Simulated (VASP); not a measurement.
# MoSe2: excitons from the Bethe-Salpeter equation, part 2 of 4

Aim: the optical spectrum of MoSe2 with the electron-hole interaction. The cell has space group P6_3/mmc. The start is a cell from a database of measured crystal structures.

VASP 6.6.1, plane waves and PAW; the level of theory is named at each step.

So far. Step 2 (Relaxation): At LDA, with these data sets, the largest force is down to 3.4e-4 eV/Å.

The database entry behind the starting cell has ideal inner coordinates that were not refined, so it need not match the best structure at ambient conditions.

### Step 3. Ground state

This step: LDA, no spin polarisation; plane waves and PAW (Mo_sv_GW, Se_GW) (VASP 6.6.1).

The orbitals come from a self-consistent LDA run with a tight EDIFF and a narrow smearing. KPOINTS_OPT adds the bands along a path, which shows whether the mesh holds the band edges.

INCAR

```
SYSTEM = MoSe2
PREC = Accurate
ENCUT = 370
EDIFF = 1E-08
NELM = 100
ISMEAR = 0
SIGMA = 0.01
LREAL = .FALSE.
ALGO = Normal
GGA = CA
NBANDS = 32
LASPH = .TRUE.
LORBIT = 11
LWAVE = .TRUE.
LCHARG = .FALSE.
KPAR = 8
```

POSCAR

```
MoSe2
1.0
    3.2880000000      0.0000000000      0.0000000000
   -1.6440000000      2.8474915276      0.0000000000
    0.0000000000      0.0000000000     12.9000000000
Mo Se
2 4
Direct
    0.6666666667      0.3333333333      0.7500000000
    0.3333333333      0.6666666667      0.2500000000
    0.6666666667      0.3333333333      0.3779812664
    0.3333333333      0.6666666667      0.8779812664
    0.6666666667      0.3333333333      0.1220187336
    0.3333333333      0.6666666667      0.6220187336
```

KPOINTS

```
Automatic mesh
0
Gamma
6 6 2
0 0 0
```

KPOINTS_OPT

```
Line mode
12
Line-mode
Reciprocal
  0.00000000   0.00000000   0.00000000 GAMMA
  0.50000000   0.00000000   0.00000000 M

  0.50000000   0.00000000   0.00000000 M
  0.33333333   0.33333333   0.00000000 K

  0.33333333   0.33333333   0.00000000 K
  0.00000000   0.00000000   0.00000000 GAMMA

  0.00000000   0.00000000   0.00000000 GAMMA
  0.00000000   0.00000000   0.50000000 A

  0.00000000   0.00000000   0.50000000 A
  0.50000000   0.00000000   0.50000000 L

  0.50000000   0.00000000   0.50000000 L
  0.33333333   0.33333333   0.50000000 H

  0.33333333   0.33333333   0.50000000 H
  0.00000000   0.00000000   0.50000000 A

  0.50000000   0.00000000   0.50000000 L
  0.50000000   0.00000000   0.00000000 M

  0.33333333   0.33333333   0.00000000 K
  0.33333333   0.33333333   0.50000000 H
```

Potentials, in the order of the species: Mo_sv_GW and Se_GW (LDA family, release 64).

The run is started by

```
mpirun -np 8 vasp_std
```

Output:

```text
[banner, memory and clock lines left out]
running    8 mpi-ranks, on    1 nodes
 distrk:  each k-point on    1 cores,    8 groups
 distr:  one band on    1 cores,    1 groups

 POSCAR found type information on POSCAR MoSe
 POSCAR found :  2 types and       6 ions
 [... a notice as in an earlier step ...]

 LDA part: xc-table for (Slater(with rela. corr.)+CA(PZ))
 , standard interpolation
 POSCAR, INCAR and KPOINTS ok, starting setup
 FFT: planning ... GRIDC
 FFT: planning ... GRID_SOFT
 FFT: planning ... GRID
 WAVECAR not read
 entering main loop
       N       E                     dE             d eps       ncg     rms          rms(c)
DAV:   1     0.369900696578E+03    0.36990E+03   -0.24039E+04  1032   0.120E+03
DAV:   2    -0.180507052404E+02   -0.38795E+03   -0.37909E+03  1360   0.494E+02
DAV:   3    -0.509632320332E+02   -0.32913E+02   -0.32661E+02  1248   0.127E+02
DAV:   4    -0.525815108345E+02   -0.16183E+01   -0.16131E+01  1392   0.320E+01
DAV:   5    -0.526612616907E+02   -0.79751E-01   -0.79622E-01  1448   0.588E+00    0.135E+01
DAV:   6    -0.487236282148E+02    0.39376E+01   -0.45022E+01  1560   0.434E+01    0.742E+00
DAV:   7    -0.469896486543E+02    0.17340E+01   -0.11888E+01  1584   0.228E+01    0.357E+00
DAV:   8    -0.469007305231E+02    0.88918E-01   -0.78280E-01  1216   0.510E+00    0.786E-01
DAV:   9    -0.469033954137E+02   -0.26649E-02   -0.72840E-02  1520   0.144E+00    0.379E-01
DAV:  10    -0.469013525952E+02    0.20428E-02   -0.12963E-02  1584   0.988E-01    0.130E-01
DAV:  11    -0.469012470860E+02    0.10551E-03   -0.19908E-03  1496   0.334E-01    0.513E-02
DAV:  12    -0.469011901804E+02    0.56906E-04   -0.31930E-04  1432   0.105E-01    0.886E-03
DAV:  13    -0.469011923225E+02   -0.21421E-05   -0.50419E-05  1544   0.336E-02    0.583E-03
DAV:  14    -0.469011919843E+02    0.33818E-06   -0.35042E-06  1504   0.140E-02    0.167E-03
DAV:  15    -0.469011919837E+02    0.63119E-09   -0.35715E-07  1112   0.385E-03    0.927E-04
DAV:  16    -0.469011919719E+02    0.11779E-07   -0.13596E-07  1224   0.219E-03    0.336E-04
DAV:  17    -0.469011919726E+02   -0.73214E-09   -0.94980E-09   784   0.655E-04
   1 F= -.46901192E+02 E0= -.46901192E+02  d E =-.282057E-63
 Start KPOINTS_OPT (optional k-point list driver)
k-point batch [1-14\108]
       N       E                     dE             ncg
DAV:   1    -0.136679042355E+04   -0.13414E+05     1064
DAV:   2    -0.683845444296E+04   -0.54717E+04     1328
DAV:   3    -0.731600323691E+04   -0.47755E+03     1256
DAV:   4    -0.734328167417E+04   -0.27278E+02     1448
DAV:   5    -0.734442977611E+04   -0.11481E+01     1416
DAV:   6    -0.734450477445E+04   -0.74998E-01     1504
DAV:   7    -0.734451062291E+04   -0.58485E-02     1384
DAV:   8    -0.734451146451E+04   -0.84159E-03     1536
DAV:   9    -0.734451157072E+04   -0.10622E-03     1224
DAV:  10    -0.734451158218E+04   -0.11450E-04     1256
DAV:  11    -0.734451158360E+04   -0.14260E-05      856
DAV:  12    -0.734451158380E+04   -0.19801E-06      784
DAV:  13    -0.734451158383E+04   -0.27298E-07      768
DAV:  14    -0.734451158383E+04   -0.47712E-08      784
[...]
k-point batch [99-108\108]
       N       E                     dE             ncg
DAV:   1     0.545861202379E+04   -0.19566E+05      744
DAV:   2     0.180601465880E+04   -0.36526E+04      952
DAV:   3     0.150312686982E+04   -0.30289E+03      872
DAV:   4     0.148493091198E+04   -0.18196E+02     1000
DAV:   5     0.148399142233E+04   -0.93949E+00     1016
DAV:   6     0.148393677099E+04   -0.54651E-01     1016
DAV:   7     0.148393224799E+04   -0.45230E-02      976
DAV:   8     0.148393175751E+04   -0.49048E-03     1008
DAV:   9     0.148393171557E+04   -0.41943E-04      856
DAV:  10     0.148393171134E+04   -0.42266E-05      856
DAV:  11     0.148393171096E+04   -0.37576E-06      560
DAV:  12     0.148393171092E+04   -0.38373E-07      576
DAV:  13     0.148393171092E+04   -0.44568E-08      552
 writing wavefunctions
```

The job ended after 24 s (8 MPI ranks of Intel Xeon 6975P-C (Granite Rapids), shared host; peak memory 1.9 GiB; 3.1 min of CPU time).

OUTCAR, selected parts (step 3):

```text
 Found     14 irreducible k-points:

   k-points           NKPTS =     14   k-points in BZ     NKDIM =     14   number of bands    NBANDS=     32

   ENCUT  =  370.0 eV  27.19 Ry    5.21 a.u.   5.16  5.16 20.23*2*pi/ulx,y,z

   NELECT =      52.0000    total number of electrons

 E-fermi :   6.5257

 k-point     1 :       0.0000    0.0000    0.0000
  band No.  band energies     occupation
    ...
     22       4.7979      2.00000
     23       4.7979      2.00000
     24       5.2713      2.00000
     25       5.6182      2.00000
     26       6.4087      2.00000
     27       8.8497      0.00000
     28       8.8509      0.00000
     29       8.9140      0.00000
     30       8.9229      0.00000
     31       9.0735      0.00000
    ...

 k-point     2 :       0.1667    0.0000    0.0000
  band No.  band energies     occupation
    ...
     22       4.2687      2.00000
     23       4.6974      2.00000
     24       5.2905      2.00000
     25       5.6208      2.00000
     26       5.7481      2.00000
     27       7.9449      0.00000
     28       8.2614      0.00000
     29       8.5218      0.00000
     30       8.5420      0.00000
     31       8.6485      0.00000
    ...

  Total       -2.3291934     -2.3291934     -1.0397941      0.0000000      0.0000000      0.0000000
  in kB      -30.8981288    -30.8981288    -13.7934844      0.0000000      0.0000000      0.0000000
  external PRESSURE =     -25.1965806 kB  Pullay stress =       0.0000000 kB

  energy-cutoff  :      370.00
  volume of cell :      120.78
      direct lattice vectors                 reciprocal lattice vectors
     3.288000000  0.000000000  0.000000000     0.304136253  0.175593148  0.000000000
    -1.644000000  2.847491528  0.000000000     0.000000000  0.351186295  0.000000000
     0.000000000  0.000000000 12.900000000     0.000000000  0.000000000  0.077519380

 POSITION                                       TOTAL-FORCE (eV/Angst)
 -----------------------------------------------------------------------------------
      1.64400      0.94916      9.67500        -0.000000      0.000000     -0.000000
     -0.00000      1.89833      3.22500         0.000000     -0.000000     -0.000000
      1.64400      0.94916      4.87596         0.000000      0.000000     -0.040639
     -0.00000      1.89833     11.32596         0.000000     -0.000000     -0.040639
      1.64400      0.94916      1.57404        -0.000000      0.000000      0.040639
     -0.00000      1.89833      8.02404         0.000000      0.000000      0.040639
 -----------------------------------------------------------------------------------
    total drift:                               -0.000000      0.000000     -0.000000

  FREE ENERGIE OF THE ION-ELECTRON SYSTEM (eV)
  ---------------------------------------------------
  free  energy   TOTEN  =       -46.9011919726 eV

  energy  without entropy=      -46.9011919726  energy(sigma->0) =      -46.90119197

 total charge
# of ion       s       p       d       f       tot
--------------------------------------------------
    1        2.097   6.024   3.099   0.022  11.241
    2        2.097   6.024   3.099   0.022  11.241
    3        1.473   2.293   0.066   0.000   3.833
    4        1.473   2.293   0.066   0.000   3.833
    5        1.473   2.293   0.066   0.000   3.833
    6        1.473   2.293   0.066   0.000   3.833
--------------------------------------------------
tot         10.088  21.219   6.464   0.043  37.813

[... 4 parts as in an earlier step ...]

[... 7 further parts left out ...]
```

Numbers from this step:

* free energy (TOTEN): -46.90 eV
* Fermi energy: 6.526 eV
* pressure: -2.520 GPa
* least gap on mesh and path: 0.7634 eV
* least direct gap on mesh and path: 1.417 eV

The highest empty bands on the path are converged less tightly, to about 0.1 eV. Electronic bands along the path, in eV, zero at the valence-band top; v1 is the highest filled band, c1 the lowest empty one:

| point | v4 | v3 | v2 | v1 | c1 | c2 | c3 | c4 |
| --- | --- | --- | --- | --- | --- | --- | --- | --- |
| Γ | -1.61 | -1.14 | -0.79 | 0.00 | 2.44 | 2.45 | 2.51 | 2.55 |
| 0.45 of the way | -1.96 | -1.24 | -1.15 | -1.09 | 1.18 | 1.83 | 1.85 | 2.03 |
| M | -1.23 | -1.23 | -1.13 | -0.99 | 1.47 | 1.52 | 1.76 | 2.08 |
| 0.45 of the way | -2.43 | -2.06 | -0.86 | -0.65 | 1.38 | 1.52 | 2.01 | 2.24 |
| K | -2.40 | -2.40 | -0.57 | -0.37 | 1.05 | 1.05 | 1.60 | 2.64 |
| 0.55 of the way | -1.46 | -1.22 | -1.16 | -1.13 | 0.88 | 1.60 | 1.72 | 1.72 |
| Γ | -1.61 | -1.14 | -0.79 | 0.00 | 2.44 | 2.44 | 2.51 | 2.51 |
| 0.45 of the way | -1.62 | -1.59 | -0.49 | -0.03 | 2.44 | 2.45 | 2.49 | 2.50 |
| A | -1.63 | -1.63 | -0.18 | -0.18 | 2.46 | 2.46 | 2.46 | 2.47 |
| 0.45 of the way | -1.72 | -1.72 | -1.07 | -1.07 | 1.50 | 1.50 | 1.95 | 1.95 |
| L | -1.17 | -1.17 | -1.11 | -1.11 | 1.49 | 1.49 | 1.94 | 1.94 |
| 0.55 of the way | -2.36 | -2.36 | -0.70 | -0.70 | 1.39 | 1.39 | 2.18 | 2.18 |
| H | -2.57 | -2.57 | -0.49 | -0.49 | 1.05 | 1.05 | 2.09 | 2.09 |
| 0.45 of the way | -1.54 | -1.54 | -1.17 | -1.17 | 1.11 | 1.11 | 1.79 | 1.79 |
| A | -1.63 | -1.63 | -0.18 | -0.18 | 2.46 | 2.46 | 2.47 | 2.50 |
| jump to L | -1.17 | -1.17 | -1.11 | -1.11 | 1.49 | 1.49 | 1.94 | 1.94 |
| 0.55 of the way | -1.22 | -1.20 | -1.14 | -1.02 | 1.48 | 1.51 | 1.80 | 2.05 |
| M | -1.23 | -1.23 | -1.13 | -0.99 | 1.47 | 1.52 | 1.76 | 2.08 |
| jump to K | -2.40 | -2.40 | -0.57 | -0.37 | 1.05 | 1.05 | 1.60 | 2.64 |
| 0.55 of the way | -2.48 | -2.48 | -0.55 | -0.41 | 1.05 | 1.05 | 1.77 | 2.46 |
| H | -2.57 | -2.57 | -0.49 | -0.49 | 1.05 | 1.05 | 2.09 | 2.09 |

Of the projections kept (Mo, Se), the largest for each band there; the rest of the weight can lie on other orbitals:

| point | v4 | v3 | v2 | v1 | c1 | c2 | c3 | c4 |
| --- | --- | --- | --- | --- | --- | --- | --- | --- |
| Γ | Mo 0.62 | Mo 0.83 | Se 0.95 | Mo 0.69 | Se 0.62 | Se 0.62 | Se 0.64 | Se 0.65 |
| M | Mo 0.58 | Se 0.87 | Mo 0.69 | Se 0.84 | Mo 0.95 | Mo 0.94 | Mo 0.91 | Mo 0.89 |
| K | Se 0.67 | Se 0.67 | Mo 0.84 | Mo 0.81 | Mo 0.91 | Mo 0.91 | Mo 0.74 | Mo 0.78 |
| Γ | Mo 0.62 | Mo 0.83 | Se 0.95 | Mo 0.69 | Se 0.62 | Se 0.62 | Se 0.64 | Se 0.64 |
| A | Mo 0.62 | Mo 0.62 | Mo 0.59 | Mo 0.59 | Se 0.63 | Se 0.63 | Se 0.63 | Se 0.63 |
| L | Mo 0.64 | Mo 0.64 | Se 0.85 | Se 0.85 | Mo 0.95 | Mo 0.95 | Mo 0.90 | Mo 0.90 |

The cell has a gap of 0.763 eV on mesh and path and a pressure of -2.5 GPa, which holds the misfit of the given cell and coordinates with this functional, and any error of cutoff, mesh and data sets. Spin-orbit coupling is left out, which can shift or reorder these edges.

### Step 4. Empty bands

The next step needs empty bands that the ground-state run didn't converge, so the Hamiltonian is diagonalised exactly for NBANDS bands, in a single step. LOPTICS writes the k-derivatives of the orbitals (WAVEDER), which give the long-wavelength limit of the screening.

INCAR

```
SYSTEM = MoSe2
PREC = Accurate
ENCUT = 370
ISMEAR = 0
SIGMA = 0.01
LREAL = .FALSE.
GGA = CA
NBANDS = 280
LASPH = .TRUE.
ALGO = Exact
NELM = 1
LWAVE = .TRUE.
LCHARG = .FALSE.
LOPTICS = .TRUE.
NEDOS = 1000
CSHIFT = 0.1
```

POSCAR is that of step 3.

KPOINTS is that of step 3.

The run is started by

```
mpirun -np 8 vasp_std
```

Output:

```text
[banner, memory and clock lines left out]
running    8 mpi-ranks, on    1 nodes
 distrk:  each k-point on    8 cores,    1 groups
 distr:  one band on    1 cores,    8 groups

 POSCAR found type information on POSCAR MoSe
 POSCAR found :  2 types and       6 ions
 [... a notice as in an earlier step ...]

 LDA part: xc-table for (Slater(with rela. corr.)+CA(PZ))
 , standard interpolation
 found WAVECAR, reading the header
  number of bands has changed, file:    32 present:   280
  trying to continue reading WAVECAR, but it might fail
 POSCAR, INCAR and KPOINTS ok, starting setup
 FFT: planning ... GRIDC
 FFT: planning ... GRID_SOFT
 FFT: planning ... GRID
 reading WAVECAR
 random initialization beyond band           32
 the WAVECAR file was read successfully
 initial charge from wavefunction
 entering main loop
       N       E                     dE             d eps       ncg     rms          rms(c)
DIA:   1    -0.469011919819E+02   -0.46901E+02    0.00000E+00     0   0.000E+00
   1 F= -.46901192E+02 E0= -.46901192E+02  d E =-.259093E-29
 writing wavefunctions
 optical routines
 imaginary and real dielectric function
 recalculating local potential from charge density
 direction            1
 direction            2
 direction            3
```

The job ended after 19 s (8 MPI ranks; peak memory 2.6 GiB).

OUTCAR, selected parts (step 4):

```text
 Found     14 irreducible k-points:

   k-points           NKPTS =     14   k-points in BZ     NKDIM =     14   number of bands    NBANDS=    280

   NELECT =      52.0000    total number of electrons

 E-fermi :   6.4854

 k-point     1 :       0.0000    0.0000    0.0000
  band No.  band energies     occupation
    ...
     22       4.7979      2.00000
     23       4.7979      2.00000
     24       5.2714      2.00000
     25       5.6182      2.00000
     26       6.4088      2.00000
     27       8.8492      0.00000
     28       8.8492      0.00000
     29       8.9138      0.00000
     30       8.9138      0.00000
     31       9.0578      0.00000
    ...

 k-point     2 :       0.1667    0.0000    0.0000
  band No.  band energies     occupation
    ...
     22       4.2688      2.00000
     23       4.6974      2.00000
     24       5.2905      2.00000
     25       5.6207      2.00000
     26       5.7482      2.00000
     27       7.9449      0.00000
     28       8.2615      0.00000
     29       8.5218      0.00000
     30       8.5420      0.00000
     31       8.6474      0.00000
    ...

  Total       -2.3314842     -2.3314842     -1.0446894      0.0000000     -0.0000000      0.0000000
  in kB      -30.9285171    -30.9285171    -13.8584227      0.0000000     -0.0000000      0.0000000
  external PRESSURE =     -25.2384856 kB  Pullay stress =       0.0000000 kB

 POSITION                                       TOTAL-FORCE (eV/Angst)
 -----------------------------------------------------------------------------------
      1.64400      0.94916      9.67500         0.000000      0.000000      0.000000
     -0.00000      1.89833      3.22500         0.000000     -0.000000      0.000000
      1.64400      0.94916      4.87596         0.000000     -0.000000     -0.040550
     -0.00000      1.89833     11.32596        -0.000000      0.000000     -0.040550
      1.64400      0.94916      1.57404         0.000000     -0.000000      0.040550
     -0.00000      1.89833      8.02404        -0.000000      0.000000      0.040550
 -----------------------------------------------------------------------------------
    total drift:                               -0.000000      0.000000     -0.000000

  FREE ENERGIE OF THE ION-ELECTRON SYSTEM (eV)
  ---------------------------------------------------
  free  energy   TOTEN  =       -46.9011919819 eV

  energy  without entropy=      -46.9011919819  energy(sigma->0) =      -46.90119198

 plasma frequency squared (from intraband transitions) (eV^2)
  --------------------------------------------------------------------------------------
       0.000       0.000       0.000
      -0.000       0.000      -0.000
       0.000       0.000       0.000

[... 8 parts as in an earlier step ...]

[... 5 further parts left out ...]
```

The gap is read on the k-mesh alone, so it is an upper bound where the band edges lie off the mesh.

A gap read on the k-mesh alone can miss the band edges.

This step gave:

* gap on the k-mesh: 0.7972 eV
* least direct gap on the k-mesh: 1.417 eV

WAVECAR now holds 280 bands for 52 electrons. Its independent-particle dielectric tensor has xx, yy, zz = 18.2, 18.2, 11.8 on this mesh, which isn't tested for convergence in mesh or bands and lacks local fields.

(Continued in part 3 of 4.)

[Lines on the potential files, build, host, timing and source positions are cut from VASP's logs without a mark.]

[Logs are printed without paths, hosts, clocks, repeated set-up lines and the standing remarks that a program may print on its own settings, such as how far it seeks lower states.]

[Hosts, paths, dates, database ids (printed as entryN), source tags and the programs' standing remarks are cut or masked in the printed files.]

[Pressures printed for these runs are not shown converged in the cutoff: they can be off by several GPa and have the wrong sign.]

[In band tables of VASP the shares of atoms and orbitals are scaled to a sum of 1 inside the atoms' spheres.]
